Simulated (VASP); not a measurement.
# CSO (R3m) in VASP: notebook, part 2 of 2

VASP 6.6.1.

## Step 3: Phonons, PBEsol

This run uses another cell than the first one, of 16.74 Å³/atom, 1.098 times its volume.

File POSCAR:

```
CSO
1.0
    2.7891881470      1.6103385276      1.8636579198
   -2.7891881470      1.6103385276      1.8636579198
    0.0000000000     -3.2206770550      1.8636579198
  C               S               O
     1     1     1
Direct
     0.7991764666518455    0.7991764666518455    0.7991764666518456
     0.5217316636003145    0.5217316636003145    0.5217316636003144
     0.0092918697478377    0.0092918697478377    0.0092918697478377
```

File INCAR.step1:

```
  PREC = Accurate
  ENCUT = 600
  EDIFF = 1E-8
  ISMEAR = 0
  SIGMA = 0.03
  LREAL = F
  LASPH = T
  NELM = 80
  ALGO = Fast
  ISIF = 3
  LWAVE = F
  LCHARG = F
  GGA = PS
  PSTRESS = 27.0
  KPAR = 2
  IBRION = 2
  NSW = 40
  EDIFFG = -0.002
```

File INCAR.step2:

```
  PREC = Accurate
  ENCUT = 600
  EDIFF = 1E-8
  ISMEAR = 0
  SIGMA = 0.03
  LREAL = F
  LASPH = T
  NELM = 80
  ALGO = Fast
  ISIF = 2
  LWAVE = F
  LCHARG = F
  GGA = PS
  PSTRESS = 27.0
  KPAR = 2
  IBRION = 6
  NFREE = 2
  POTIM = 0.015
  NSW = 1
```

File KPOINTS:

```
regular mesh
0
Gamma
  7 7 7
```

Potentials or basis: VASP PAW PBE potentials, release 64 (C, S, O).

The run is started by

```
cat potpaw_PBE.64/C/POTCAR potpaw_PBE.64/S/POTCAR potpaw_PBE.64/O/POTCAR > POTCAR
cp INCAR.step1 INCAR
mpirun -np 2 vasp_std > vasp.out
cp CONTCAR POSCAR
cp INCAR.step2 INCAR
mpirun -np 2 vasp_std > vasp.out
```

OUTCAR:

```text
PREC = Accurate
   ENCUT = 600
   EDIFF = 1E-8
   ISMEAR = 0
   LREAL = F
   LASPH = T
   NELM = 80
   ISIF = 2
   GGA = PS
   PSTRESS = 27.0
   IBRION = 6
   NFREE = 2
   POTIM = 0.015
   NSW = 1

 ion  position               nearest neighbor table
   1  0.799  0.799  0.799-   3 1.17   2 1.55
   2  0.522  0.522  0.522-   1 1.55
   3  0.009  0.009  0.009-   1 1.17

  LATTYP: Found a trigonal (rhomboedric) cell.
 ALAT       =     3.7210279155
 COS(alpha) =    -0.1237295076

  Lattice vectors:

 A1 = (   2.7891946455,   1.6103422795,   1.8636629846)
 A2 = (  -2.7891946455,   1.6103422795,   1.8636629846)
 A3 = (   0.0000000000,  -3.2206845588,   1.8636629846)

Analysis of symmetry for initial positions (statically):
=====================================================================
 Subroutine PRICEL returns:
 Original cell was already a primitive cell.

 Routine SETGRP: Setting up the symmetry group for a
 trigonal (rhombohedral) supercell.

 Subroutine GETGRP returns: Found  6 space group operations
 (whereof  6 operations were pure point group operations)
 out of a pool of 12 trial point group operations.

The static configuration has the point symmetry C_3v.

Analysis of symmetry for dynamics (positions and initial velocities):
=====================================================================
 Subroutine PRICEL returns:
 Original cell was already a primitive cell.

 Routine SETGRP: Setting up the symmetry group for a
 trigonal (rhombohedral) supercell.

 Subroutine GETGRP returns: Found  6 space group operations
 (whereof  6 operations were pure point group operations)
 out of a pool of 12 trial point group operations.

The dynamic configuration has the point symmetry C_3v.

 Subroutine INISYM returns: Found  6 space group operations
 (whereof  6 operations are pure point group operations),
 and found     1 'primitive' translations

----------------------------------------------------------------------------------------

                                     Primitive cell

  volume of cell :      50.2245

  direct lattice vectors                    reciprocal lattice vectors
     2.789194645  1.610342280  1.863662985     0.179263215  0.103497666  0.178859234
    -2.789194645  1.610342280  1.863662985    -0.179263215  0.103497666  0.178859234
     0.000000000 -3.220684559  1.863662985     0.000000000 -0.206995331  0.178859234

  length of vectors
     3.721027915  3.721027915  3.721027915     0.273564787  0.273564787  0.273564787

  position of ions in fractional coordinates (direct lattice)
     0.799173456  0.799173456  0.799173456
     0.521733301  0.521733301  0.521733301
     0.009293243  0.009293243  0.009293243

  ion indices of the primitive-cell ions
   primitive index   ion index
                 1           1
[... 129 lines left out ...]

  FORCE on cell =-STRESS in cart. coord.  units (eV):
  Direction    XX          YY          ZZ          XY          YZ          ZX
  --------------------------------------------------------------------------------------
  -------------------------------------------------------------------------------------
  Total        0.8475780      0.8475780      0.8462389      0.0000000      0.0000000      0.0000000
  in kB       27.0380038     27.0380038     26.9952840      0.0000000      0.0000000      0.0000000
  external PRESSURE =       0.0237639 kB  Pullay stress =      27.0000000 kB
[... 100 lines left out ...]
  energy  without entropy=      -20.4782060368  energy(sigma->0) =      -20.47820604

  enthalpy is  TOTEN    =       -19.6318193376 eV   P V=        0.8463866992

[... ionic steps 4 to 10 ...]

--------------------------------------- Ionic step       11  -------------------------------------------

 number of electron      16.0000004 magnetization

------------------------ aborting loop because EDIFF is reached ----------------------------------------
[... 73 lines left out ...]
--------------------------------------- Ionic step       13  -------------------------------------------

 number of electron      16.0000005 magnetization

 Free energy of the ion-electron system (eV)
  ---------------------------------------------------
  ext. energy  EPLUGINS =         0.00000000
  ---------------------------------------------------
  free energy    TOTEN  =       -20.46828911 eV

  energy without entropy =      -20.46828911  energy(sigma->0) =      -20.46828911

 E-fermi :   0.2347     XC(G=0):  -8.8116

 val. band max:        0.0780589412   @ k =   0.4286   0.0000  -0.0000
 cond. band min:       4.3036503046   @ k =   0.0000   0.0000   0.0000
 fundamental gap:      4.2255913634
 Fermi energy:         0.2347006671

 k-point     1 :       0.0000    0.0000    0.0000
  band No.  band energies     occupation
      1     -21.7624      2.00000
      2     -13.7358      2.00000
      3      -7.0043      2.00000
      4      -4.3400      2.00000
      5      -4.3400      2.00000
      6      -3.8628      2.00000
      7      -0.3106      2.00000
      8      -0.3106      2.00000
      9       4.3037      0.00000
     10       4.3037      0.00000
     11       6.1337      0.00000
     12       9.3021      0.00000
[... 331 lines left out ...]
 k-point    24 :       0.4286    0.2857    0.1429
  band No.  band energies     occupation
      1     -21.6920      2.00000
      2     -13.5364      2.00000
      3      -6.8995      2.00000
      4      -5.4082      2.00000
      5      -4.7356      2.00000
      6      -4.2935      2.00000
      7      -0.3376      2.00000
      8      -0.2271      2.00000
      9       4.5732      0.00000
     10       5.1569      0.00000
     11       7.4335      0.00000
     12       9.7640      0.00000

 [... further k-points ...]

------------------------ aborting loop because EDIFF is reached ----------------------------------------

  FORCE on cell =-STRESS in cart. coord.  units (eV):
  Direction    XX          YY          ZZ          XY          YZ          ZX
  --------------------------------------------------------------------------------------
  -------------------------------------------------------------------------------------
  Total        0.8512652      0.8512652      2.6933755      0.0000000      0.0000000     -0.0000000
  in kB       27.1556263     27.1556263     85.9195191      0.0000000      0.0000000     -0.0000000
  external PRESSURE =      19.7435906 kB  Pullay stress =      27.0000000 kB
[... 22 lines left out ...]
  energy  without entropy=      -20.4682891120  energy(sigma->0) =      -20.46828911

  enthalpy is  TOTEN    =       -19.6219024127 eV   P V=        0.8463866992

 INTERNAL STRAIN TENSORS FROM DISPLACED ATOMS
 ============================================

 INTERNAL STRAIN TENSOR FOR ION    1 for displacements in x,y,z  (eV/Angst):
          X           Y           Z          XY          YZ          ZX
  --------------------------------------------------------------------------------
  x     0.00000     0.00000    -0.00000     0.27787     0.00000     0.02501
  y     0.27787    -0.27787     0.00000     0.00000     0.02502     0.00000
  z     1.17973     1.17973    39.42552     0.00000     0.00000     0.00000

 INTERNAL STRAIN TENSOR FOR ION    3 for displacements in x,y,z  (eV/Angst):
          X           Y           Z          XY          YZ          ZX
  --------------------------------------------------------------------------------
  x     0.00000     0.00000     0.00000     0.61520     0.00000    -0.26581
  y     0.61520    -0.61520    -0.00000    -0.00000    -0.26584     0.00000
  z    -0.29678    -0.29678  -118.57803     0.00000    -0.00000     0.00000

 Eigenvectors and eigenvalues of the dynamical matrix
 ----------------------------------------------------

   1 f  =   60.618696 THz   380.878500 2PiTHz 2022.022049 cm-1   250.698670 meV
             X         Y         Z           dx          dy          dz
      0.000000  0.000000  4.468170     0.000000    0.000000    0.825381
      0.000000  0.000000  2.917005    -0.000000   -0.000000   -0.114683
      0.000000  0.000000  0.051958    -0.000000   -0.000000   -0.552805
[... 43 lines left out ...]
   9 f/i=    0.009738 THz     0.061183 2PiTHz    0.324813 cm-1     0.040272 meV
             X         Y         Z           dx          dy          dz
      0.000000  0.000000  4.468170    -0.226934    0.385124    0.000000
      0.000000  0.000000  2.917005    -0.371526    0.630507    0.000000
      0.000000  0.000000  0.051958    -0.261146    0.443184    0.000000

 ELASTIC MODULI CONTR FROM IONIC RELAXATION (kBar)
 Direction    XX          YY          ZZ          XY          YZ          ZX
 --------------------------------------------------------------------------------
 XX         -23.4810     22.3181     30.6772     -0.0000      7.2919      0.0000
 YY          22.3181    -23.4810     30.6772     -0.0000     -7.2919      0.0000
 ZZ          30.6772     30.6772  -8122.4460      0.0000     -0.0000     -0.0000
 XY          -0.0000     -0.0000      0.0000    -22.8996      0.0000      7.2913
 YZ           7.2919     -7.2919     -0.0000      0.0000     -2.3770     -0.0000
 ZX           0.0000      0.0000     -0.0000      7.2913     -0.0000     -2.3767
 --------------------------------------------------------------------------------
```

Run time: 2.4 min. Hardware: 2 MPI ranks of Intel Xeon 6975P-C (Granite Rapids), shared host; peak memory 0.38 GiB.

What came out:

```yaml
Highest_phonon_frequency_at_Γ_LO-TO_splitting_left_out: 2022 cm⁻¹
```

Phonon frequencies in cm⁻¹ (negative: imaginary):
```csv
q point,frequencies
"(0.000, 0.000, 0.000)",0 0 0 143 143 487 487 883 2022
```

Caveat: the standard files for N, O and F lose accuracy on very short bonds; the PAW data sets were made with another functional, which shifts forces and pressure a little.
